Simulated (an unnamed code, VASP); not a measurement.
# SnAs in two plane-wave programs

One calculation is typed for both programs; each brings its own data sets and cutoff. How far apart do they land?

Calculated with the unnamed code; plane waves, with VASP 6.6.1 beside it; relaxation of cell and atoms at HSE06.

The database entry behind the starting cell differs from later determinations by our own check (an axis about 0.7 % short against later determinations), so it need not match the best structure at ambient conditions.

## 1. The starting structure

It takes space group Fm-3m (No. 225, cubic). Conventional cell: a = 5.681 Å, b = 5.681 Å, c = 5.681 Å, α = 90.00°, β = 90.00°, γ = 90.00°. Nearest to Sn lie 6 As at 2.84 Å. Nearest to As lie 6 Sn at 2.84 Å. Farther neighbours are not listed.

## 2. The unnamed code: relaxation of cell and atoms, HSE06

The unnamed code runs on its default PAW (the set named soft_2) files.

The relaxed volume is the usual yardstick between codes: its relative difference is about their pressure difference at one cell divided by the bulk modulus.

Contents of input.yaml:

```yaml
crystal:
  lattice:
    - [0.0, 2.8405, 2.8405]
    - [2.8405, 0.0, 2.8405]
    - [2.8405, 2.8405, 0.0]
  atoms:
    - { symbol: Sn, position: [0.0, 0.0, 0.0] }
    - { symbol: As, position: [0.5, 0.5, 0.5] }
hamiltonian:
  xc: { exchange: pbe, correlation: pbe, exx: { coeff: 0.25, omega: 0.2 } }
  pseudopotentials: { kind: paw }
kpoints:
  mp_grid: { grid: [4, 4, 4] }
scf:
  occupations: { method: gaussian, width: 0.03 }
relax:
  f_tol: 0.01
  max_steps: 60
  cell: { stress_tol: 0.05 }
output:
  forces: true
  stress: true
  write_density: true
  write_potential: true
  elf: true
  volumetric_format: npy
```

Started as:

```bash
dft run input.yaml --threads 4 --pin off --max-ram 9216MiB --backend cpu --events-out ev --progress --plain --runs-dir out
```

Numbers of over 12 decimals in the logs are rounded to 6 here.

The program printed:

```text
Engine: dft, x86_64-unknown-linux-gnu
Pseudopotentials: kind: paw
Pseudopotential: Sn, paw, valence charge 14, recommended cutoff 420 eV (normal), Sn.paw
Pseudopotential: As, paw, valence charge 15, recommended cutoff 420 eV (normal), As.paw
Functional definition: unnamed
  parameter a_1 = 0.25
  parameter omega_1 = 0.2/angstrom
  exchange = pbe_x + (-a_1)*pbe_x_sr(omega_1) + a_1*exact_x_sr(omega_1)
  correlation = pbe_c
Crystal: 2 atoms, lattice volume = 45.837 Å³
Basis set: ecut = 420 eV, 893 PW (Γ), exchange–correlation on 54×54×54 points (8 copies of the dense FFT grid, shifted against one another)
Bands: 19, of which v1, the nominal top of the filled ones, is band 15 counted from 1 (14 counted from 0)
Symmetry: 48 space group operations
Space group: Fm-3m (ITA 225), of the structure as read, at distance tolerance 3.6e-5 Å
k-points: 8 of 64
Non-local potential: Sn, projectors of the file, l = 0: 2, l = 1: 2, l = 2: 2, l = 3: 2
Non-local potential: As, projectors of the file, l = 0: 2, l = 1: 2, l = 2: 3, l = 3: 1
PAW form: soft (Blöchl's): semilocal exchange-correlation on the pseudo side does not see the compensation charge
PAW frozen core: Sn, regenerated for the run's functional, and the local potential with it (the file was generated under x = pbe(κ = 0.804, μ = 0.219515), c = pbe(β = 0.066725))
PAW frozen core: As, regenerated for the run's functional, and the local potential with it (the file was generated under x = pbe(κ = 0.804, μ = 0.219515), c = pbe(β = 0.066725))
PAW one-centre angular grid: Sn, 590 points (default); XC on 64 Gauss nodes
PAW one-centre angular grid: As, 590 points (default); XC on 64 Gauss nodes
Initial density: superposition of atomic densities (neutral atoms: chi_scale 0, normalization atom), corrected by the library's trained network
Initial wavefunctions: pseudopotential atomic-orbital guess
Functional: x = pbe(κ = 0.804, μ = 0.219515), c = pbe(β = 0.066725), warm-up for x = pbe(κ = 0.804, μ = 0.219515) + 0.25 (exact − pbe) at short range (hse, ω = 0.2 Å⁻¹), c = pbe(β = 0.066725)
SCF iter   1: F=—  HF=-10880.445618 eV  |F-HF|=—  |Δ(HF+E_count)|=         —  Δρ=1.24e-3  dr2=3.91e-4  ethr=1.77e-3  ⟨swp⟩=7.4  Hψ=601  notcnv=0
preconditioner: auto → none  [insulator: Δε(μ)=0.918 eV  Ē_g=18.566 eV  σ=0.030 eV  W_gap=0.75  n_scr=14 (ndim 8)  ℏωp=23.9 eV  f_vac=0.000  D(μ)=3.75/eV (n_scr^D=58)]
SCF iter   2: F=—  HF=-10880.446053 eV  |F-HF|=—  |Δ(HF+E_count)|=   4.36e-4  Δρ=5.73e-4  dr2=6.91e-5  ethr=1.35e-6  ⟨swp⟩=4.4  Hψ=495  notcnv=0  defer=1
iter 3 solved again at ethr=1.72e-8 eV; its pass at ethr=2.38e-7 eV (dr2=4.99e-6 eV) is discarded
SCF iter   3: F=—  HF=-10880.446090 eV  |F-HF|=—  |Δ(HF+E_count)|=   3.70e-5  Δρ=1.54e-4  dr2=5.18e-6  ethr=1.72e-8  ⟨swp⟩=3.6  Hψ=587  notcnv=0  defer=1
SCF iter   4: F=—  HF=-10880.446094 eV  |F-HF|=—  |Δ(HF+E_count)|=   3.39e-6  Δρ=2.91e-5  dr2=5.49e-7  ethr=1.72e-8  ⟨swp⟩=3.1  Hψ=347  notcnv=0  defer=1
SCF iter   5: F=—  HF=-10880.446094 eV  |F-HF|=—  |Δ(HF+E_count)|=   3.25e-8  Δρ=5.32e-6  dr2=1.83e-8  ethr=1.89e-9  ⟨swp⟩=3.8  Hψ=348  notcnv=0
SCF iter   6: F=—  HF=-10880.446094 eV  |F-HF|=—  |Δ(HF+E_count)|=   8.11e-9  Δρ=2.03e-6  dr2=1.10e-9  ethr=6.32e-11  ⟨swp⟩=4.0  Hψ=421  notcnv=0
SCF iter   7: F=—  HF=-10880.446094 eV  |F-HF|=—  |Δ(HF+E_count)|=   1.14e-9  Δρ=2.34e-7  dr2=2.21e-11  ethr=3.79e-12  ⟨swp⟩=3.5  Hψ=318  notcnv=0
SCF iter   8: F=-10880.446094 eV  HF=-10880.446094 eV  |F-HF|=3.64e-12  |Δ(HF+E_count)|=  2.18e-11  Δρ=6.66e-8  dr2=1.12e-12  ethr=1.00e-12  ⟨swp⟩=2.0  Hψ=268  notcnv=0
SCF 1 converged in 8 iterations: F = -10880.446094 eV  dr2 = 1.12e-12
  greatest PAW one-centre occupation: 0.999 electrons in one spin orbital (limit 2), on the As atom at site 1 (counted from 0), in its partial waves of l = 2
Initial density: handed on by an earlier stage of this run
Initial wavefunctions: those handed on with the density
Functional: x = pbe(κ = 0.804, μ = 0.219515) + 0.25 (exact − pbe) at short range (hse, ω = 0.2 Å⁻¹), c = pbe(β = 0.066725)
Exchange kernel: α = 0.2500, screened, ω = 0.2000 Å⁻¹, Wigner–Seitz truncation, v(0) = 1103.5662 eV·Å³, q-mesh 4×4×4, nearest image of the exchange supercell L = 16.07 Å, pair-density grid 15×15×15, without the augmentation charges, whose exchange is taken in its separable form by FFT convolution over the k-point mesh (sized by the pseudopotential files, 24×24×24 at the most), smooth part of the exact exchange by density-matrix convolution
Frozen-core exchange: fock
iter 1 solved again at ethr=1.58e-5 eV; its pass at ethr=1.00e-1 eV (dr2=4.57e-3 eV) is discarded
SCF iter   1: F=—  HF=-10885.695634 eV  |F-HF|=—  |Δ(HF+E_count)|=         —  Δρ=6.11e-3  dr2=7.64e-3  ethr=1.58e-5  ⟨swp⟩=4.8  Hψ=921  notcnv=0
preconditioner: auto → none  [insulator: Δε(μ)=1.303 eV  Ē_g=20.646 eV  σ=0.030 eV  W_gap=0.75  n_scr=14 (ndim 8)  ℏωp=23.9 eV  f_vac=0.000  D(μ)=3.75/eV (n_scr^D=58)]
SCF iter   2: F=—  HF=-10885.687916 eV  |F-HF|=—  |Δ(HF+E_count)|=   7.72e-3  Δρ=2.53e-3  dr2=1.81e-3  ethr=1.58e-5  ⟨swp⟩=4.0  Hψ=449  notcnv=0
SCF iter   3: F=—  HF=-10885.687607 eV  |F-HF|=—  |Δ(HF+E_count)|=   3.09e-4  Δρ=8.48e-4  dr2=6.37e-4  ethr=4.59e-6  ⟨swp⟩=2.5  Hψ=273  notcnv=0
[...]
hybrid outer 2: dexx = +3.934e-7 eV, tail = 1.84e-8 eV, Δε = 4.09e-3 eV (about 1.46e-4 eV left of the loop's levels)
Exchange kernel: α = 0.2500, screened, ω = 0.2000 Å⁻¹, Wigner–Seitz truncation, v(0) = 1103.5662 eV·Å³, q-mesh 4×4×4, nearest image of the exchange supercell L = 16.07 Å, pair-density grid 15×15×15, without the augmentation charges, whose exchange is taken in its separable form by FFT convolution over the k-point mesh (sized by the pseudopotential files, 24×24×24 at the most), smooth part of the exact exchange by density-matrix convolution
Frozen-core exchange: fock
SCF iter   1: F=—  HF=-10885.692920 eV  |F-HF|=—  |Δ(HF+E_count)|=         —  Δρ=7.77e-7  dr2=1.63e-10  ethr=3.18e-10  ⟨swp⟩=6.8  Hψ=409  notcnv=0
SCF iter   2: F=—  HF=-10885.692920 eV  |F-HF|=—  |Δ(HF+E_count)|=  1.91e-10  Δρ=2.20e-7  dr2=2.61e-11  ethr=1.00e-12  ⟨swp⟩=4.1  Hψ=476  notcnv=0
SCF iter   3: F=-10885.692920 eV  HF=-10885.692920 eV  |F-HF|=0.00e0  |Δ(HF+E_count)|=  5.46e-12  Δρ=4.27e-8  dr2=1.91e-11  ethr=1.00e-12  ⟨swp⟩=2.0  Hψ=268  notcnv=0
SCF 4 converged in 3 iterations: F = -10885.692920 eV  dr2 = 1.91e-11
  Residual-converged pass: ⟨swp⟩=4.0  Hψ=425  notcnv=0  max |occ|·‖R‖ = 9.6e-9 eV (tolerance 1.0e-8 eV)  dr2=1.91e-11  dr2_onsite=3.23e-13  max |Δocc| = 1.1e-13
hybrid outer 3: dexx = +1.509e-10 eV, tail = 4.46e-11 eV, Δε = 5.14e-5 eV (about 4.75e-6 eV left of the loop's levels)
relax step   1: F+E_penalty+E_count = -10885.69291950 eV  Δ(F+E_penalty+E_count) = +0.000e0 eV  max|allowed force component| = 2.084e-29 eV/Å  Δτ_max = 0.0000 Å  P = +1.642 GPa  Ω = 45.837 Å³  (25 SCF iters, accepted)
[...]
relax step   2: F+E_penalty+E_count = -10885.69128501 eV  Δ(F+E_penalty+E_count) = +1.634e-3 eV  max|allowed force component| = 1.446e-29 eV/Å  Δτ_max = 0.0000 Å  P = -1.661 GPa  Ω = 47.843 Å³  energy of the carried Pulay correction = -6.588e-4 eV  (21 SCF iters, rejected (line search))
[...]
relax step   3: F+E_penalty+E_count = -10885.69728762 eV  Δ(F+E_penalty+E_count) = -4.368e-3 eV  max|allowed force component| = 5.206e-29 eV/Å  Δτ_max = 0.0000 Å  P = -0.067 GPa  Ω = 46.813 Å³  energy of the carried Pulay correction = -3.240e-4 eV  (19 SCF iters, accepted)
[...]
relax step   4: F+E_penalty+E_count = -10885.69730889 eV  Δ(F+E_penalty+E_count) = -2.127e-5 eV  max|allowed force component| = 1.078e-29 eV/Å  Δτ_max = 0.0000 Å  P = -0.002 GPa  Ω = 46.774 Å³  energy of the carried Pulay correction = -3.111e-4 eV  (13 SCF iters, accepted)
[...]
relax step   5: F+E_penalty+E_count = -10885.69771524 eV  Δ(F+E_penalty+E_count) = -4.063e-4 eV  max|allowed force component| = 7.675e-30 eV/Å  Δτ_max = 0.0000 Å  P = -0.006 GPa  Ω = 46.774 Å³  stress off target by 5.66e-3 GPa  SCF on the basis re-selected at this cell (its energy is not comparable with the rows above)  (8 SCF iters)
basis re-selected at this cell: Δ(F+E_penalty+E_count) = -4.063e-4 eV, ΔP = -0.003 GPa vs the last step (what re-selecting the basis moved, of the pressure what is left beyond the Pulay correction that the steps carried, after the strain that the cell walked since its last selection, with what the two solves' SCF thresholds leave and, on support functions, any second-order correction that the steps lacked; it is no measure of the basis error at this ecutwfc). The dense FFT grid was sized anew with the basis: this SCF ran on 30×30×30 points, the steps before it on 27×27×27, so part of this shift can come from that change (see relax.cell in the input reference). [rest of the remark cut]
hybrid SCF converged: 2 outer / 8 inner (+0 warm-up), last move |dexx| = 3.81e-11 eV, tail = 3.42e-11 eV
Stability not checked: this state was not tested for a lower state beside it, because the functional holds exact exchange (a hybrid, or Hartree-Fock), whose exchange loop this test does not read (fock_operator; see scf.lower_state_search)
Free energy (F): -10885.697715 eV
Frozen-core exchange: fock
Harris-Foulkes:  -10885.697715 eV  (|F-HF|=1.82e-12)
Internal energy: -10885.696030 eV  (E = F + TS)
E sigma→0 (E₀):  -10885.696873 eV
Entropy (-TS):   -0.001685 eV (-0.843 meV/atom)
Fermi energy:    10.202934 eV
--- Per-component energies (eV) ---
  E_band       = -367.232863
  E_kinetic    = 288.337324
  E_local      = -2469.543049  (includes V_loc(G=0)·N_el)
  E_nonlocal   = -704.332992
  E_hartree    = 1444.614999
  E_xc         = -364.168925
  E_vxc        = -140.492234  (∫ρ·V_xc dr)
  E_exx        = -97.812790  (= α·E_x^exact, valence–valence)
  E_paw        = -5976.302310  (= ΣΔE_a)
  E_vpaw       = -34.806351  (= ΣTr[D̂ρ^β])
  E_aug_tail   = 0.000009  (compensation charges beyond the density's cutoff)
  E_ewald      = -3005.988094
  E_core_change = -0.500203  (= ΣΔE_core)
  E_smearing   = -0.001685  (= −TS)
  E_closure    = 0.000000  (closes the sum)
  Σ components = -10885.697715   (vs F -10885.697715, Δ=1.82e-12)
--- Forces (eV/Å), atoms counted from 1 ---
  atom   1  Sn     0.00000000    -0.00000000    -0.00000000
  atom   2  As    -0.00000000     0.00000000     0.00000000
  max |Σ_I F_I| component: 9.89e-30 eV/Å
--- Stress (GPa, compression-positive) ---
       -0.005658      -0.000000      -0.000000
       -0.000000      -0.005658      -0.000000
       -0.000000      -0.000000      -0.005658
  P = ⅓ Tr σ = -0.0057 GPa (-0.057 kbar)
--- Band table (eV; the first three rows and the last of 8) ---
  k-point 0: bands = [... 11 lower, 8.4933, 9.6338, 9.6338, 9.6338, 17.2484, 17.2484]
  k-point 1: bands = [... 11 lower, 4.4634, 9.7882, 9.7882, 11.9685, 14.4110, 14.4110]
  k-point 2: bands = [... 11 lower, 1.4747, 10.1886, 10.1886, 12.2671, 12.6167, 12.6167]
  k-point 7: bands = [... 11 lower, 3.1416, 5.4887, 5.4887, 12.0735, 13.5707, 17.5937]
  guard bands above this table: 2 of the run's 19 bands. The solve was not asked for them (output.publish_guard_bands: true or output.eigenvalues: true publishes all)
--- Relaxed structure (4 steps of the walk, 3 accepted, 1 SCFs on fresh bases) ---
  F+E_penalty+E_count = -10885.69771524 eV   max|allowed force component| = 7.675e-30 eV/Å   (the final SCF, on the basis selected at the relaxed cell)
  cell:  # Å, volume = 46.7735 Å³
    - [0, 2.859719, 2.859719]
    - [2.859719, 0, 2.859719]
    - [2.859719, 2.859719, 0]
  atoms:
    - { symbol: Sn, position: [0, 0, 0] }
    - { symbol: As, position: [0.5, 0.5, 0.5] }
```

The job ended after 47 s (4 threads of AMD EPYC 7R43, shared host; peak memory 0.8 GiB; 2.3 min of CPU time).

(Part 1 of 2 ends here.)

[Lines on the potential files, build, host, timing and source positions are cut from VASP's logs without a mark.]

[Logs are printed without paths, hosts, clocks, repeated set-up lines and the standing remarks that a program may print on its own settings, such as how far it seeks lower states.]

[Hosts, paths, dates, database ids (printed as entryN), source tags and the programs' standing remarks are cut or masked in the printed files.]
